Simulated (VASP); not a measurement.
# A single sheet of SrHBrO in VASP

Wanted: how a single sheet of SrHBrO relaxes, and what it costs to take an electron out.

Calculated with VASP 6.6.1; PBE with D3(BJ); plane waves and PAW (Br, Sr_sv, H, O).

## 1. The structure

The cell holds 8 atoms: 2 Br, 2 Sr, 2 H and 2 O. Cell: a = 5.951 Å, b = 5.951 Å, c = 19.650 Å, α = 90.0°, β = 90.0°, γ = 42.8°. It derives from SrHBrO. 1 sheet cut from a layered arrangement of the crystal. Vacuum lies along c.

Coordinates:

```xyz
8
Lattice="5.9506 0.0000 0.0000 4.3689 4.0400 0.0000 0.0000 0.0000 19.6503" Properties=species:S:1:pos:R:3
Br    4.6611    1.8248   12.1503
Br    3.6581    1.4321    7.5000
Sr    1.6651    0.6519   11.4185
Sr    6.6541    2.6050    8.2318
H     8.5030    3.3288   10.6722
H    10.1357    3.9681    8.9781
O     7.6104    2.9794   10.5085
O     0.7088    0.2775    9.1418
```

## 2. Surface relaxation

All atoms relax at the fixed cell.

Input file INCAR:

```
SYSTEM = SrHBrO
PREC = Normal
ENCUT = 400
EDIFF = 1E-05
NELM = 120
ISMEAR = 0
SIGMA = 0.05
LREAL = .FALSE.
ALGO = Fast
GGA = PE
IVDW = 12
NBANDS = 32
LORBIT = 11
LWAVE = .FALSE.
LCHARG = .FALSE.
KPAR = 4
IBRION = 2
NSW = 40
ISIF = 2
EDIFFG = -0.03
POTIM = 0.4
MAXMIX = 40
IDIPOL = 3
LDIPOL = .TRUE.
DIPOL = 0.5 0.5 0.5
```

Input file POSCAR:

```
SrHBrO
1.0
    5.9505773880      0.0000000000      0.0000000000
    4.3689443940      4.0400118980      0.0000000000
    0.0000000000      0.0000000000     19.6503130456
Br Sr H O
2 2 2 2
Direct
    0.4516768450      0.4516768450      0.6183266910
    0.3544821180      0.3544821180      0.3816733090
    0.1613556330      0.1613556330      0.5810871630
    0.6448033300      0.6448033300      0.4189128370
    0.8239684070      0.8239684070      0.5431055900
    0.9821905560      0.9821905560      0.4568944100
    0.7374740370      0.7374740370      0.5347771590
    0.0686849260      0.0686849260      0.4652228410
```

Input file KPOINTS:

```
Automatic mesh
0
Gamma
6 6 1
0 0 0
```

The projector-augmented-wave data sets are Br, Sr_sv, H and O (PBE family, release 64).

Launch:

```
> mpirun -np 4 vasp_std
```

The program printed:

```text
[banner, memory and clock lines left out]
running    4 mpi-ranks, on    1 nodes
[...]
LDA part: xc-table for (Slater+PW92), standard interpolation
 POSCAR, INCAR and KPOINTS ok, starting setup
[...]
entering main loop
       N       E                     dE             d eps       ncg     rms          rms(c)
DAV:   1     0.378469214934E+03    0.37847E+03   -0.17365E+04   952   0.943E+02
DAV:   2     0.156494910903E+02   -0.36282E+03   -0.35088E+03  1152   0.252E+02
DAV:   3    -0.423360260452E+02   -0.57986E+02   -0.57741E+02  1248   0.976E+01
DAV:   4    -0.441519246152E+02   -0.18159E+01   -0.18109E+01  1024   0.195E+01
[...]
RMM:  21    -0.387628684919E+02   -0.54353E-04   -0.55217E-05   857   0.261E-02    0.209E-03
RMM:  22    -0.387628924044E+02   -0.23912E-04   -0.30857E-05   735   0.197E-02    0.156E-03
RMM:  23    -0.387628959873E+02   -0.35829E-05   -0.17798E-05   604   0.154E-02
   1 F= -.39626957E+02 E0= -.39626957E+02  d E =-.396270E+02
[... from here on, the cycles between the ionic steps are left out ...]
   2 F= -.39627724E+02 E0= -.39627724E+02  d E =-.767179E-03
   4 F= -.39645194E+02 E0= -.39645194E+02  d E =-.115900E-01
   7 F= -.39652729E+02 E0= -.39652729E+02  d E =-.191246E-01
  10 F= -.39657059E+02 E0= -.39657059E+02  d E =-.428263E-02
  13 F= -.39658351E+02 E0= -.39658351E+02  d E =-.461100E-03
  16 F= -.39659008E+02 E0= -.39659008E+02  d E =-.633782E-04
  19 F= -.39659597E+02 E0= -.39659597E+02  d E =-.652817E-03
  22 F= -.39659912E+02 E0= -.39659912E+02  d E =-.163303E-03
  25 F= -.39659984E+02 E0= -.39659984E+02  d E =-.235306E-03
  28 F= -.39660074E+02 E0= -.39660074E+02  d E =-.887438E-04
  31 F= -.39660625E+02 E0= -.39660625E+02  d E =-.640377E-03
  34 F= -.39660662E+02 E0= -.39660662E+02  d E =-.676946E-03
  37 F= -.39660912E+02 E0= -.39660912E+02  d E =-.249850E-03
  39 F= -.39661262E+02 E0= -.39661262E+02  d E =-.599912E-03
  40 F= -.39661244E+02 E0= -.39661244E+02  d E =-.582711E-03
[...]
opt :   0.6385  next Energy=   -39.661267 (dE=-0.606E-03)
```

It took 9.3 min on 4 MPI ranks of Intel Xeon Platinum 8488C (Sapphire Rapids), shared host; peak memory 1.7 GiB.

Lines that name or quote the potential files are left out of all logs, and their timing lines are given in words.

OUTCAR, selected parts (step 2):

```text
 Edisp (eV)   -0.86490

 dipolmoment           0.000000      0.000000     -0.000003 electrons x Angstroem

 k-point     1 :       0.0000    0.0000    0.0000
  band No.  band energies     occupation
    ...
     20      -4.8596      2.00000
     21      -4.7406      2.00000
     22      -4.4366      2.00000
     23      -4.3193      2.00000
     24      -4.1250      2.00000
     25      -0.0219      0.00000
     26       0.7193      0.00000
     27       1.8406      0.00000
     28       2.1552      0.00000
     29       2.2440      0.00000
    ...

 Edisp (eV)   -0.86487

  Total      -4.18743    -3.23843    -1.48857    -0.43878    -0.05844    -0.14927
  in kB     -14.20192   -10.98333    -5.04857    -1.48813    -0.19820    -0.50626
  external pressure =      -10.08 kB  Pullay stress =        0.00 kB

 POSITION                                       TOTAL-FORCE (eV/Angst)
 -----------------------------------------------------------------------------------
      4.67560      1.83046     12.15035        -0.037095     -0.014523      0.010519
      3.64358      1.42643      7.49996         0.037095      0.014523     -0.010519
      1.59404      0.62405     11.38869         0.006871      0.002690     -0.027864
      6.72513      2.63284      8.26162        -0.006871     -0.002690      0.027864
      8.47345      3.31729     10.66802         0.018766      0.007347      0.027408
     10.16524      3.97961      8.98229        -0.018766     -0.007347     -0.027408
      7.57302      2.96478     10.53672        -0.046259     -0.018110      0.017006
      0.74616      0.29211      9.11359         0.046259      0.018110     -0.017006
 -----------------------------------------------------------------------------------
    total drift:                                0.000144      0.000056     -0.000042

  FREE ENERGIE OF THE ION-ELECTRON SYSTEM (eV)
  ---------------------------------------------------
  free  energy   TOTEN  =       -39.6612444697 eV

  energy  without entropy=      -39.6612444697  energy(sigma->0) =      -39.66124447

 vacuum level on the upper side and lower side of the slab         1.846         1.846

[... 19 further parts left out ...]
[key lines of the parts left out:]
E-fermi :  -3.8699
```

The steps of the relaxation (22 of 40):

```csv
step,energy less that of the first step (eV),largest force (eV/Å)
1,0.0000,0.3924
3,-0.0066,0.3340
5,-0.0255,0.1460
7,-0.0258,0.1145
8,-0.0258,0.1215
10,-0.0301,0.1292
12,-0.0309,0.2276
14,-0.0320,0.0467
16,-0.0321,0.0414
18,-0.0324,0.0340
20,-0.0328,0.1123
21,-0.0328,0.1009
23,-0.0330,0.0428
25,-0.0330,0.0453
27,-0.0331,0.0424
29,-0.0332,0.0407
31,-0.0337,0.1019
33,-0.0337,0.1461
34,-0.0337,0.1275
36,-0.0338,0.1164
38,-0.0342,0.0675
40,-0.0343,0.0525
```

The atoms that moved most (Å):

```csv
atom,dx,dy,dz,length
Sr4,0.071,0.028,0.030,0.082
Sr3,-0.071,-0.028,-0.030,0.082
O7,-0.037,-0.015,0.028,0.049
O8,0.037,0.015,-0.028,0.049
H5,-0.030,-0.012,-0.004,0.032
H6,0.030,0.012,0.004,0.032
Br1,0.015,0.006,0.000,0.016
Br2,-0.015,-0.006,0.000,0.016
```

Final coordinates:

```cif
data_structure
_symmetry_space_group_name_H-M 'P 1'
_symmetry_Int_Tables_number 1
_cell_length_a 5.9506
_cell_length_b 5.9506
_cell_length_c 19.6503
_cell_angle_alpha 90.000
_cell_angle_beta 90.000
_cell_angle_gamma 42.760
_cell_volume 472.40
loop_
_atom_site_label
_atom_site_type_symbol
_atom_site_fract_x
_atom_site_fract_y
_atom_site_fract_z
_atom_site_occupancy
Br1 Br 0.45308 0.45308 0.61833 1
Br2 Br 0.35308 0.35308 0.38167 1
Sr3 Sr 0.15447 0.15447 0.57957 1
Sr4 Sr 0.65169 0.65169 0.42043 1
H5 H 0.82111 0.82111 0.54289 1
H6 H 0.98505 0.98505 0.45711 1
O7 O 0.73385 0.73385 0.53621 1
O8 O 0.07231 0.07231 0.46379 1
```

The run used up its steps with a largest force of 0.05 eV/Å at its last finished step, so it is continued.

## 3. Going on with the relaxation

The relaxation goes on from its last finished geometry.

Changes to INCAR since step 2:

```diff
@@ -16,3 +16,3 @@
 KPAR = 4
-IBRION = 2
+IBRION = 1
 NSW = 40
@@ -20,3 +20,3 @@
 EDIFFG = -0.03
-POTIM = 0.4
+POTIM = 0.3
 MAXMIX = 40
```

Input file POSCAR:

```
SrHBrO
1.0
    5.9505773880      0.0000000000      0.0000000000
    4.3689443940      4.0400118980      0.0000000000
    0.0000000000      0.0000000000     19.6503130456
Br Sr H O
2 2 2 2
Direct
    0.4530826439      0.4530826439      0.6183284855
    0.3530763191      0.3530763191      0.3816715145
    0.1544684337      0.1544684337      0.5795678698
    0.6516905293      0.6516905293      0.4204321302
    0.8211092141      0.8211092141      0.5428932408
    0.9850497489      0.9850497489      0.4571067592
    0.7338535701      0.7338535701      0.5362112426
    0.0723053929      0.0723053929      0.4637887574
```

KPOINTS is that of step 2.

Launch:

```
> mpirun -np 4 vasp_std
```

The program printed:

```text
[... set-up lines as in an earlier step ...]
 entering main loop
       N       E                     dE             d eps       ncg     rms          rms(c)
DAV:   1     0.377729835896E+03    0.37773E+03   -0.17399E+04   960   0.943E+02
DAV:   2     0.155672261707E+02   -0.36216E+03   -0.35033E+03  1168   0.252E+02
DAV:   3    -0.423845514575E+02   -0.57952E+02   -0.57709E+02  1248   0.974E+01
DAV:   4    -0.441914923575E+02   -0.18069E+01   -0.18022E+01  1008   0.195E+01
DAV:   5    -0.443210715150E+02   -0.12958E+00   -0.12956E+00  1440   0.372E+00    0.231E+01
RMM:   6    -0.389227306738E+02    0.53983E+01   -0.20391E+01   832   0.163E+01    0.153E+01
RMM:   7    -0.388563237969E+02    0.66407E-01   -0.36866E+00   930   0.616E+00    0.101E+01
RMM:   8    -0.387699433818E+02    0.86380E-01   -0.77681E-01   905   0.437E+00    0.208E+00
RMM:   9    -0.387855520665E+02   -0.15609E-01   -0.27297E-01  1202   0.169E+00    0.750E-01
RMM:  10    -0.387908122403E+02   -0.52602E-02   -0.63571E-02  1163   0.977E-01    0.494E-01
RMM:  11    -0.387911712806E+02   -0.35904E-03   -0.30517E-02  1233   0.600E-01    0.254E-01
RMM:  12    -0.387923576792E+02   -0.11864E-02   -0.14928E-02  1318   0.371E-01    0.133E-01
RMM:  13    -0.387938910680E+02   -0.15334E-02   -0.87378E-03  1268   0.323E-01    0.874E-02
RMM:  14    -0.387946392006E+02   -0.74813E-03   -0.38078E-03  1283   0.226E-01    0.462E-02
RMM:  15    -0.387954753378E+02   -0.83614E-03   -0.20716E-03  1303   0.154E-01    0.328E-02
RMM:  16    -0.387958251012E+02   -0.34976E-03   -0.11123E-03  1273   0.126E-01    0.272E-02
RMM:  17    -0.387960020172E+02   -0.17692E-03   -0.61662E-04  1250   0.914E-02    0.213E-02
RMM:  18    -0.387960917137E+02   -0.89696E-04   -0.32319E-04  1150   0.624E-02    0.823E-03
WARNING in EDDRMM: call to ZHEGV failed, returncode =   6  3     13
RMM:  19    -0.387962080342E+02   -0.11632E-03   -0.17931E-04  1049   0.473E-02    0.944E-03
RMM:  20    -0.387963049404E+02   -0.96906E-04   -0.10429E-04  1021   0.369E-02    0.204E-03
RMM:  21    -0.387963540339E+02   -0.49094E-04   -0.56151E-05   846   0.269E-02    0.254E-03
RMM:  22    -0.387963722445E+02   -0.18211E-04   -0.31555E-05   726   0.205E-02    0.211E-03
RMM:  23    -0.387963735989E+02   -0.13545E-05   -0.19341E-05   634   0.163E-02
   1 F= -.39661246E+02 E0= -.39661246E+02  d E =-.396612E+02
 BRION: g(F)=  0.385E-03 g(S)=  0.000E+00
 bond charge predicted
       N       E                     dE             d eps       ncg     rms          rms(c)
DAV:   1    -0.387964370455E+02   -0.64801E-04   -0.35800E-02   904   0.104E+00    0.772E-02
RMM:   2    -0.387965279329E+02   -0.90887E-04   -0.12360E-03   851   0.178E-01    0.500E-02
RMM:   3    -0.387965219634E+02    0.59695E-05   -0.17882E-04   869   0.637E-02    0.257E-02
RMM:   4    -0.387965307507E+02   -0.87873E-05   -0.30109E-05   674   0.250E-02
   2 F= -.39661433E+02 E0= -.39661433E+02  d E =-.187757E-03
[...]
3 F= -.39661568E+02 E0= -.39661568E+02  d E =-.134457E-03
[...]
4 F= -.39661747E+02 E0= -.39661747E+02  d E =-.179501E-03
 BRION: g(F)=  0.134E-03 g(S)=  0.000E+00 retain N=  2 mean eig= 0.77
 eig:   0.774  0.774
 bond charge predicted
       N       E                     dE             d eps       ncg     rms          rms(c)
DAV:   1    -0.387969912359E+02   -0.17156E-03   -0.14407E-01   992   0.197E+00    0.140E-01
RMM:   2    -0.387973217576E+02   -0.33052E-03   -0.38218E-03   835   0.322E-01    0.707E-02
RMM:   3    -0.387973752561E+02   -0.53498E-04   -0.43057E-04   961   0.101E-01    0.585E-02
RMM:   4    -0.387973877159E+02   -0.12460E-04   -0.74015E-05   804   0.344E-02    0.578E-02
RMM:   5    -0.387973938837E+02   -0.61678E-05   -0.17604E-05   578   0.172E-02
   5 F= -.39662300E+02 E0= -.39662300E+02  d E =-.552873E-03
 BRION: g(F)=  0.103E-03 g(S)=  0.000E+00 retain N=  2 mean eig= 3.06
 eig:   3.061  3.061
 reached required accuracy - stopping structural energy minimisation
```

It took 75 s on 4 MPI ranks; peak memory 1.6 GiB; 4.9 min of CPU time.

From OUTCAR (step 3):

```text
 Found     13 irreducible k-points:

   NELECT =      48.0000    total number of electrons

 Edisp (eV)   -0.86492

 dipolmoment           0.000000      0.000000     -0.000002 electrons x Angstroem

 E-fermi :  -3.8800

 k-point     1 :       0.0000    0.0000    0.0000
  band No.  band energies     occupation
    ...
     20      -4.8642      2.00000
     21      -4.7461      2.00000
     22      -4.4432      2.00000
     23      -4.3183      2.00000
     24      -4.1305      2.00000
     25      -0.0283      0.00000
     26       0.7139      0.00000
     27       1.8054      0.00000
     28       2.1497      0.00000
     29       2.2299      0.00000
    ...

 k-point     2 :       0.1667    0.0000    0.0000
  band No.  band energies     occupation
    ...
     20      -4.8214      2.00000
     21      -4.6884      2.00000
     22      -4.5549      2.00000
     23      -4.3956      2.00000
     24      -4.3729      2.00000
     25       0.4263      0.00000
     26       0.9990      0.00000
     27       1.9860      0.00000
     28       2.2332      0.00000
     29       2.3777      0.00000
    ...

 Edisp (eV)   -0.86491

  Total      -4.20315    -3.16292    -1.42084    -0.48096    -0.05920    -0.15121
  in kB     -14.25524   -10.72723    -4.81886    -1.63120    -0.20077    -0.51284
  external pressure =       -9.93 kB  Pullay stress =        0.00 kB

 POSITION                                       TOTAL-FORCE (eV/Angst)
 -----------------------------------------------------------------------------------
      4.66929      1.82799     12.15161        -0.025454     -0.009965     -0.000051
      3.64989      1.42890      7.49871         0.025454      0.009965      0.000051
      1.59526      0.62453     11.38548        -0.004597     -0.001800      0.001037
      6.72391      2.63236      8.26483         0.004597      0.001800     -0.001037
      8.47131      3.31645     10.67274        -0.003511     -0.001375      0.024027
     10.16739      3.98045      8.97758         0.003511      0.001375     -0.024027
      7.57054      2.96381     10.54019        -0.016055     -0.006286      0.010489
      0.74864      0.29309      9.11012         0.016055      0.006286     -0.010489
 -----------------------------------------------------------------------------------
    total drift:                                0.000173      0.000068     -0.000070

  FREE ENERGIE OF THE ION-ELECTRON SYSTEM (eV)
  ---------------------------------------------------
  free  energy   TOTEN  =       -39.6623000990 eV

  energy  without entropy=      -39.6623000990  energy(sigma->0) =      -39.66230010

 reached required accuracy - stopping structural energy minimisation

 vacuum level on the upper side and lower side of the slab         2.038         2.037

 total charge
# of ion       s       p       d       tot
------------------------------------------
    1        1.600   3.283   0.002   4.885
    2        1.600   3.283   0.002   4.885
    3        2.004   5.771   0.193   7.968
    4        2.004   5.771   0.193   7.968
    5        0.617   0.116   0.000   0.733
    6        0.617   0.116   0.000   0.733
    7        1.580   3.578   0.000   5.158
    8        1.580   3.578   0.000   5.158
--------------------------------------------------
tot         11.603  25.496   0.389  37.489

[... 8 parts as in an earlier step ...]

[... 6 further parts left out ...]
```

CONTCAR:

```
SrHBrO
   1.00000000000000
     5.9505773880000001    0.0000000000000000    0.0000000000000000
     4.3689443939999997    4.0400118980000004    0.0000000000000000
     0.0000000000000000    0.0000000000000000   19.6503130456000008
  Br              Sr              H               O
     2     2     2     2
Direct
     0.4524714482286411    0.4524714482286411    0.6183925672726611
     0.3536875147713532    0.3536875147713532    0.3816074327273383
     0.1545868283826352    0.1545868283826352    0.5794045954385065
     0.6515721346173660    0.6515721346173660    0.4205954045614932
     0.8209011016780491    0.8209011016780491    0.5431331239159608
     0.9852578613219524    0.9852578613219524    0.4568668760840393
     0.7336129907941894    0.7336129907941894    0.5363881284241077
     0.0725459722058123    0.0725459722058123    0.4636118715758922
```

The gap is read on the k-mesh alone, so it is an upper bound where the band edges lie off the mesh. The run keeps the 4 symmetry operations of its start, so it cannot find a distortion of lower symmetry.

Step by step:

```csv
step,energy less that of the first step (eV),largest force (eV/Å)
1,0.0000,0.0517
2,-0.0002,0.0732
3,-0.0003,0.0378
4,-0.0005,0.0320
5,-0.0011,0.0273
```

The relaxed structure:

```xyz
8
Lattice="5.9506 0.0000 0.0000 4.3689 4.0400 0.0000 0.0000 0.0000 19.6503" Properties=species:S:1:pos:R:3
Br    4.6693    1.8280   12.1516
Br    3.6499    1.4289    7.4987
Sr    1.5953    0.6245   11.3855
Sr    6.7239    2.6324    8.2648
H     8.4713    3.3165   10.6727
H    10.1674    3.9805    8.9776
O     7.5705    2.9638   10.5402
O     0.7486    0.2931    9.1101
```

Numbers from this step:

```yaml
electronic_cycles: 39
electrons: 48
free_energy_toten: -39.66 eV
fermi_energy: -3.88 eV
metallic: no
dipole_moment: 0, 0, -2.00e-6 e·Å
gap_on_the_k_mesh: 4.102 eV
least_direct_gap_on_the_k_mesh: 4.102 eV
```

The run ended after 5 ionic steps, 0.001 eV below its first step, once the forces on the free atoms met EDIFFG = -0.03.

(Continued in part 2 of 3.)

[Lines on the potential files, build, host, timing and source positions are cut from VASP's logs without a mark.]

[Logs are printed without paths, hosts, clocks, repeated set-up lines and the standing remarks that a program may print on its own settings, such as how far it seeks lower states.]

[Hosts, paths, dates, database ids (printed as entryN), source tags and the programs' standing remarks are cut or masked in the printed files.]

[Runs that stopped without an error message from VASP are left out.]

[In band tables of VASP the shares of atoms and orbitals are scaled to a sum of 1 inside the atoms' spheres.]
